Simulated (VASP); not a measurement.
# Mg3Zr (P6_3/mmc) in VASP: a series of runs

Runs on Mg3Zr. Level: PBEsol+D4. Tasks: single point, relaxation of cell and atoms.

Everything below comes from runs of VASP 6.6.1. Logs are shortened: lines on timing, memory, paths and dates and some standing lists are left out, and cuts for length are marked.

## 1. The structure

Symmetry: P6_3/mmc, No. 194, hexagonal system. The conventional cell has a = 6.274 Å, b = 6.274 Å, c = 4.983 Å, α = 90.00°, β = 90.00°, γ = 120.00°. Around Mg (site symmetry mm2) lie 4 Zr at 3.08 to 3.14 Å and 8 Mg at 3.08 to 3.15 Å. Zr (site symmetry -6m2) is surrounded by 12 Mg at 3.08 to 3.14 Å.

The cell comes from a database or a generator and needn't be the stable form of this composition.

## 2. Single point, PBEsol+D4

Input file INCAR:

```
PREC     = Accurate       # precision mode
ENCUT    = 520            # plane-wave cutoff, eV
EDIFF    = 1E-6           # SCF threshold, eV
ISMEAR   = -1             # smearing method
SIGMA    = 0.02           # smearing width, eV
LREAL    = False          # projectors in reciprocal space
LASPH    = True           # aspherical terms in the spheres
NELM     = 100            # most SCF steps
ALGO     = Fast           # electronic algorithm
ISIF     = 2              # what is computed and relaxed
LWAVE    = False          # write WAVECAR
LCHARG   = False          # write CHGCAR
GGA      = PS             # functional
IVDW     = 13             # dispersion correction
NBANDS   = 28             # bands
```

Input file KPOINTS:

```
Automatic mesh
0
Gamma
  4 4 5
```

Input file POSCAR:

```
Mg3Zr
1.0
    6.2741249350     -0.0000000029      0.0000000000
   -3.1370624650      5.4335515816      0.0000000000
    0.0000000000      0.0000000000      4.9831030686
Mg Zr
6 2
Direct
    0.1672402093      0.8327597907      0.7500000000
    0.1672402093      0.3344804185      0.7500000000
    0.6655195815      0.8327597907      0.7500000000
    0.8327597907      0.1672402093      0.2500000000
    0.3344804185      0.1672402093      0.2500000000
    0.8327597907      0.6655195815      0.2500000000
    0.6666666667      0.3333333333      0.7500000000
    0.3333333333      0.6666666667      0.2500000000
```

Potentials or basis: VASP PAW PBE potentials, release 64 (Mg, Zr_sv).

Run with:

```
cat potpaw_PBE.64/Mg/POTCAR potpaw_PBE.64/Zr_sv/POTCAR > POTCAR
mpirun -np 1 vasp_std > vasp.out
```

OUTCAR:

```text
PREC = Accurate
   ENCUT = 520
   EDIFF = 1E-6
   ISMEAR = -1
   LREAL = False
   LASPH = True
   NELM = 100
   ISIF = 2
   GGA = PS
   IVDW = 13

 ion  position               nearest neighbor table
   1  0.167  0.833  0.750-   8 3.08   8 3.08   5 3.08   5 3.08   6 3.08   6 3.08   2 3.13   3 3.13
                             7 3.14   7 3.14   2 3.15   3 3.15
   2  0.167  0.334  0.750-   8 3.08   8 3.08   5 3.08   5 3.08   4 3.08   4 3.08   3 3.13   1 3.13
                             7 3.14   7 3.14   3 3.15   1 3.15
   3  0.666  0.833  0.750-   8 3.08   8 3.08   6 3.08   6 3.08   4 3.08   4 3.08   2 3.13   1 3.13
                             7 3.14   7 3.14   2 3.15   1 3.15
   4  0.833  0.167  0.250-   7 3.08   7 3.08   3 3.08   3 3.08   2 3.08   2 3.08   6 3.13   5 3.13
                             8 3.14   8 3.14   6 3.15   5 3.15
   5  0.334  0.167  0.250-   7 3.08   7 3.08   2 3.08   2 3.08   1 3.08   1 3.08   6 3.13   4 3.13
                             8 3.14   8 3.14   6 3.15   4 3.15
   6  0.833  0.666  0.250-   7 3.08   7 3.08   3 3.08   3 3.08   1 3.08   1 3.08   5 3.13   4 3.13
                             8 3.14   8 3.14   5 3.15   4 3.15
   7  0.667  0.333  0.750-   4 3.08   4 3.08   6 3.08   6 3.08   5 3.08   5 3.08   1 3.14   1 3.14
                             3 3.14   3 3.14   2 3.14   2 3.14
   8  0.333  0.667  0.250-   1 3.08   1 3.08   2 3.08   2 3.08   3 3.08   3 3.08   4 3.14   4 3.14
                             5 3.14   5 3.14   6 3.14   6 3.14

  LATTYP: Found a hexagonal cell.
 ALAT       =     6.2741249350
 C/A-ratio  =     0.7942307685

  Lattice vectors:

 A1 = (   6.2741249350,  -0.0000000029,   0.0000000000)
 A2 = (  -3.1370624650,   5.4335515816,   0.0000000000)
 A3 = (   0.0000000000,   0.0000000000,   4.9831030686)

Analysis of symmetry for initial positions (statically):
=====================================================================
 Subroutine PRICEL returns:
 Original cell was already a primitive cell.

 Routine SETGRP: Setting up the symmetry group for a
 hexagonal supercell.

 Subroutine GETGRP returns: Found 24 space group operations
 (whereof 12 operations were pure point group operations)
 out of a pool of 24 trial point group operations.

The static configuration has the point symmetry D_3d.
 The point group associated with its full space group is D_6h.

Analysis of symmetry for dynamics (positions and initial velocities):
=====================================================================
 Subroutine PRICEL returns:
 Original cell was already a primitive cell.

 Routine SETGRP: Setting up the symmetry group for a
 hexagonal supercell.

 Subroutine GETGRP returns: Found 24 space group operations
 (whereof 12 operations were pure point group operations)
 out of a pool of 24 trial point group operations.

The dynamic configuration has the point symmetry D_3d.
 The point group associated with its full space group is D_6h.

 Subroutine INISYM returns: Found 24 space group operations
 (whereof 12 operations are pure point group operations),
 and found     1 'primitive' translations

----------------------------------------------------------------------------------------

                                     Primitive cell

  volume of cell :     169.8779

  direct lattice vectors                    reciprocal lattice vectors
     6.274124935 -0.000000003  0.000000000     0.159384776  0.092020843  0.000000000
    -3.137062465  5.433551582  0.000000000     0.000000000  0.184041687  0.000000000
     0.000000000  0.000000000  4.983103069     0.000000000  0.000000000  0.200678169

  length of vectors
     6.274124935  6.274124935  4.983103069     0.184041687  0.184041687  0.200678169

  position of ions in fractional coordinates (direct lattice)
     0.167240209  0.832759791  0.750000000
     0.167240209  0.334480419  0.750000000
     0.665519581  0.832759791  0.750000000
     0.832759791  0.167240209  0.250000000
     0.334480419  0.167240209  0.250000000
     0.832759791  0.665519581  0.250000000
     0.666666667  0.333333333  0.750000000
     0.333333333  0.666666667  0.250000000

  ion indices of the primitive-cell ions
   primitive index   ion index
                 1           1
                 2           2
                 3           3
                 4           4
                 5           5
                 6           6
                 7           7
                 8           8

----------------------------------------------------------------------------------------

 KPOINTS: Automatic mesh

Automatic generation of k-mesh.
 Grid dimensions read from file:
 generate k-points for:    4    4    5

 Generating k-lattice:

  Cartesian coordinates                     Fractional coordinates (reciprocal lattice)
     0.039846194  0.023005211  0.000000000     0.250000000  0.000000000  0.000000000
     0.000000000  0.046010422  0.000000000     0.000000000  0.250000000  0.000000000
     0.000000000  0.000000000  0.040135634     0.000000000  0.000000000  0.200000000

  Length of vectors
     0.046010422  0.046010422  0.040135634

  Shift w.r.t. Gamma in fractional coordinates (k-lattice)
     0.000000000  0.000000000  0.000000000

 Subroutine IBZKPT returns following result:
 ===========================================

 Found     12 irreducible k-points:

 Following reciprocal coordinates:
            Coordinates               Weight
  0.000000  0.000000  0.000000      1.000000
  0.250000  0.000000  0.000000      6.000000
  0.500000  0.000000  0.000000      3.000000
  0.250000  0.250000  0.000000      6.000000
  0.000000  0.000000  0.200000      2.000000
  0.250000  0.000000  0.200000     12.000000
  0.500000  0.000000  0.200000      6.000000
  0.250000  0.250000  0.200000     12.000000
  0.000000  0.000000  0.400000      2.000000
  0.250000  0.000000  0.400000     12.000000
  0.500000  0.000000  0.400000      6.000000
  0.250000  0.250000  0.400000     12.000000
   k-points           NKPTS =     12   k-points in BZ     NKDIM =     12   number of bands    NBANDS=     28
   number of dos      NEDOS =    301   number of ions     NIONS =      8
   total plane-waves  NPLWV =  92160
   dimension x,y,z NGX =    48 NGY =   48 NGZ =   40
   dimension x,y,z NGXF=    96 NGYF=   96 NGZF=   80
   ions per type =               6   2
   NGX,Y,Z   is equivalent  to a cutoff of  12.72, 12.72, 13.34 a.u.
   NGXF,Y,Z  is equivalent  to a cutoff of  25.44, 25.44, 26.69 a.u.
 SYSTEM =  unknown system
   PREC   = accura    normal or accurate (medium, high low for compatibility)
   ISTART =      0    job   : 0-new  1-cont  2-samecut
   ICHARG =      2    charge: 1-file 2-atom 10-const
   ISPIN  =      1    spin polarized calculation?
   LNONCOLLINEAR =      F non collinear calculations
   LSORBIT =      F    spin-orbit coupling
   LASPH  =      T    aspherical Exc in radial PAW
   ENCUT  =  520.0 eV  38.22 Ry    6.18 a.u.  11.67 11.67  9.27*2*pi/ulx,y,z
   NELM   =    100;   NELMIN=  2; NELMDL= -5     # of ELM steps
   EDIFF  = 0.1E-05   stopping-criterion for ELM
   LREAL  =      F    real-space projection
   EDIFFG = 0.1E-04   stopping-criterion for IOM
   NSW    =      0    number of steps for IOM
   IBRION =     -1    ionic relax: 0-MD 1-quasi-New 2-CG
   NFREE  =      0    steps in history (QN), initial steepest desc. (CG)
   ISIF   =      2    stress and relaxation
   ISYM   =      2    0-nonsym 1-usesym 2-fastsym
   POTIM  = 0.5000    time-step for ionic-motion
   TEBEG  =    0.0;   TEEND  =   0.0 temperature during run
   PSTRESS=    0.0 pullay stress
   NELECT =      36.0000    total number of electrons
   NUPDOWN=      -1.0000    fix difference up-down
   EMIN   =  10.00;   EMAX   =-10.00  energy-range for DOS
   EFERMI =   0.00;   METHOD = LEGACY
   ISMEAR =    -1;   SIGMA  =   0.02  broadening in eV -4-tet -1-fermi 0-gaus
   EFERMI_NEDOS =   21; number of points for ismear=-14 and -15
   IALGO  =     68    algorithm
   IMIX   =      4    mixing-type and parameters
     AMIX     =   0.40;   BMIX     =  1.00
     AMIX_MAG =   1.60;   BMIX_MAG =  1.00
  volume/ion in A,a.u.               =      21.23       143.30
  Fermi-wavevector in a.u.,A,eV,Ry     =   0.976030  1.844430 12.961393  0.952636
  Thomas-Fermi vector in A             =   2.106617
   LORBIT       =      0    0 simple, 1 ext, 2 COOP (PROOUT), +10 PAW based schemes
   GGA     = PS    functional components
   LHFCALC =     F    Hartree Fock is set to
   AEXX    =    0.0000 exact exchange contribution
   IVDW    =    13    specifies the selected vdW correction
   LEPSILON=     F    determine dielectric tensor
   LRPA    =     F    only Hartree local field effects (RPA)
 non-spin polarized calculation
 RMM-DIIS sequential band-by-band and
  energy-cutoff  :      520.00
  volume of cell :      169.88
 maximum number of plane-waves:      4604
 NGX is ok and might be reduce to    48
   NGX = 23   NGY = 23   NGZ = 19

 number of electron      36.0000000 magnetization

 Free energy of the ion-electron system (eV)
  ---------------------------------------------------
  ext. energy  EPLUGINS =         0.00000000
  ---------------------------------------------------
  free energy    TOTEN  =       -28.04817650 eV

  energy without entropy =      -28.04247401  energy(sigma->0) =      -28.04532525

 E-fermi :   4.3636     XC(G=0):  -9.5368

 val. band max:        4.3403297309   @ k =   0.0000   0.0000   0.0000
 cond. band min:       4.3905765421   @ k =   0.2500   0.0000   0.4000
 fundamental gap:      0.0502468112
 Fermi energy:         4.3636016517

 k-point     1 :       0.0000    0.0000    0.0000
  band No.  band energies     occupation
      1     -44.5201      2.00000
      2     -44.5183      2.00000
      3     -22.6486      2.00000
      4     -22.6324      2.00000
      5     -22.5639      2.00000
      6     -22.5639      2.00000
[... 20 lines left out ...]
     27       8.3920      0.00000
     28       8.6684      0.00000
[... 311 lines left out ...]
 k-point    12 :       0.2500    0.2500    0.4000
  band No.  band energies     occupation
      1     -44.5192      2.00000
      2     -44.5190      2.00000
      3     -22.6471      2.00000
      4     -22.6454      2.00000
      5     -22.5588      2.00000
      6     -22.5553      2.00000
[... 20 lines left out ...]
     27       8.0484      0.00000
     28       8.4528      0.00000

------------------------ aborting loop because EDIFF is reached ----------------------------------------

  DFT-D4 for vdW energy calculation

  Edisp (eV):   -0.51586

  FORCE on cell =-STRESS in cart. coord.  units (eV):
  Direction    XX          YY          ZZ          XY          YZ          ZX
  --------------------------------------------------------------------------------------
  -------------------------------------------------------------------------------------
  Total      -0.04363    -0.04363    -0.03271     0.00000     0.00000    -0.00000
  in kB      -0.41146    -0.41146    -0.30846     0.00000     0.00000    -0.00000
  external pressure =       -0.38 kB  Pullay stress =        0.00 kB

 VOLUME and BASIS-vectors are now :
 -----------------------------------------------------------------------------
  energy-cutoff  :      520.00
  volume of cell :      169.88
      direct lattice vectors                 reciprocal lattice vectors
     6.274124935 -0.000000003  0.000000000     0.159384776  0.092020843  0.000000000
    -3.137062465  5.433551582  0.000000000     0.000000000  0.184041687  0.000000000
     0.000000000  0.000000000  4.983103069     0.000000000  0.000000000  0.200678169

 POSITION                                       TOTAL-FORCE (eV/Angst)
 -----------------------------------------------------------------------------------
     -1.56313      4.52484      3.73733        -0.001447      0.000835     -0.000000
      0.00000      1.81742      3.73733        -0.000000     -0.001671      0.000000
      1.56313      4.52484      3.73733         0.001447      0.000835     -0.000000
      4.70020      0.90871      1.24578         0.001447     -0.000835      0.000000
      1.57393      0.90871      1.24578        -0.001447     -0.000835     -0.000000
      3.13706      3.61613      1.24578         0.000000      0.001671     -0.000000
      3.13706      1.81118      3.73733         0.000000     -0.000000     -0.000000
      0.00000      3.62237      1.24578         0.000000     -0.000000     -0.000000
 -----------------------------------------------------------------------------------
    total drift:                               -0.000000      0.000000      0.000000

  FREE ENERGIE OF THE ION-ELECTRON SYSTEM (eV)
  ---------------------------------------------------
  free  energy   TOTEN  =       -28.5640343661 eV

  energy  without entropy=      -28.5583318700  energy(sigma->0) =      -28.56118312
```

It took 62 s on 1 thread of Intel Xeon Platinum 8488C (Sapphire Rapids), shared host; peak memory 0.31 GiB.

What came out:

| Property | Result |
| --- | --- |
| Free energy | -28.5640 eV |
| Pressure | 0.0 GPa |
| Band gap on the k mesh | none (metal or under the smearing width) |
| Dispersion energy per atom | -0.064 eV |

Caveat: the PAW data sets were made with another functional, which shifts forces and pressure a little; pairwise dispersion overbinds metals, which lowers pressure and volume.

## 3. Relaxation of cell and atoms, PBEsol+D4

This run uses another cell than the first one, of 21.65 Å³/atom, 1.019 times its volume.

Input file INCAR:

```
SYSTEM = Mg3Zr
  PREC = Accurate
  ENCUT = 600
  EDIFF = 1E-6
  ISMEAR = -1
  SIGMA = 0.02
  LREAL = .FALSE.
  LASPH = .TRUE.
  NELM = 100
  ALGO = Normal
  ISIF = 3
  LWAVE = .FALSE.
  LCHARG = .FALSE.
  GGA = PS
  IVDW = 13
  IBRION = 2
  NSW = 80
  EDIFFG = -0.1
```

Input file KPOINTS:

```
regular mesh
0
G
  4 4 5
  0 0 0
```

Input file POSCAR:

```
Mg3Zr
1.0
    6.3169003900      0.0000000000      0.0000000000
   -3.1584501900      5.4705962100      0.0000000000
    0.0000000000      0.0000000000      5.0110294200
Mg Zr
6 2
Direct
    0.1667931800      0.8332068200      0.7500000000
    0.1667931800      0.3335863600      0.7500000000
    0.6664136400      0.8332068200      0.7500000000
    0.8332068200      0.1667931800      0.2500000000
    0.3335863600      0.1667931800      0.2500000000
    0.8332068200      0.6664136400      0.2500000000
    0.6666666667      0.3333333333      0.7500000000
    0.3333333333      0.6666666667      0.2500000000
```

Potentials or basis: VASP PAW PBE potentials, release 64 (Mg, Zr_sv).

Run with:

```
cat potpaw_PBE.64/Mg/POTCAR potpaw_PBE.64/Zr_sv/POTCAR > POTCAR
mpirun -np 1 vasp_std > vasp.out
```

It took 80 s on 1 thread of Intel Xeon Platinum 8488C (Sapphire Rapids), shared host; peak memory 0.34 GiB.

It converged, with:

```
Free energy                            : -28.5649 eV
Relaxed volume                         : 21.17 Å³/atom
Relaxed cell                           : a = 6.269 Å, b = 6.269 Å, c = 4.976 Å, α = 90.00°, β = 90.00°, γ = 120.00°
Space group after relaxing (to 0.05 Å) : P6_3/mmc (No. 194)
Energy gained by relaxing              : 1.6 meV/atom
Ionic steps                            : 2
Pressure after relaxing                : 0.1 GPa
Largest force after relaxing           : 0.013 eV/Å
Band gap on the k mesh                 : none (metal or under the smearing width)
Dispersion energy per atom             : -0.065 eV
```

Forces on the atoms (eV/Å):
```
Mg   0.011 -0.006  0.000
Mg   0.000  0.013  0.000
Mg  -0.011 -0.006  0.000
Mg  -0.011  0.006  0.000
Mg   0.011  0.006  0.000
Mg   0.000 -0.013  0.000
Zr   0.000  0.000  0.000
Zr   0.000  0.000  0.000
```

Step by step:
```tsv
step	energy change (eV)	largest force (eV/Å)	pressure (GPa)	volume (Å³)
1	0.0000	0.0491	-1.13	173.17
2	-0.0126	0.0129	0.14	169.36
```

Final structure:
```
Mg Zr
1.0
     6.26865    0.00000    0.00000
    -3.13432    5.42881    0.00000
     0.00000    0.00000    4.97646
Mg Zr
6 2
Direct
  0.16701 0.83299 0.75000
  0.16701 0.33402 0.75000
  0.66598 0.83299 0.75000
  0.83299 0.16701 0.25000
  0.33402 0.16701 0.25000
  0.83299 0.66598 0.25000
  0.66667 0.33333 0.75000
  0.33333 0.66667 0.25000
```

Levels at points of the mesh, in eV from the Fermi level:
| k point | band 14 | band 15 | band 16 | band 17 | band 18 | band 19 | band 20 | band 21 | band 22 | band 23 |
| --- | --- | --- | --- | --- | --- | --- | --- | --- | --- | --- |
| (0.00, 0.00, 0.00) | -1.54 | -1.54 | -0.71 | -0.28 | -0.28 | -0.02 | 0.66 | 0.66 | 1.01 | 1.01 |
| (0.50, 0.00, 0.00) | -0.96 | -0.93 | -0.69 | -0.68 | -0.14 | 0.17 | 0.44 | 1.34 | 1.39 | 2.36 |

Caveat: the PAW data sets were made with another functional, which shifts forces and pressure a little; pairwise dispersion overbinds metals, which lowers pressure and volume; the relaxation stopped at a loose force limit of 0.1 eV/Å, so its end isn't a converged minimum.
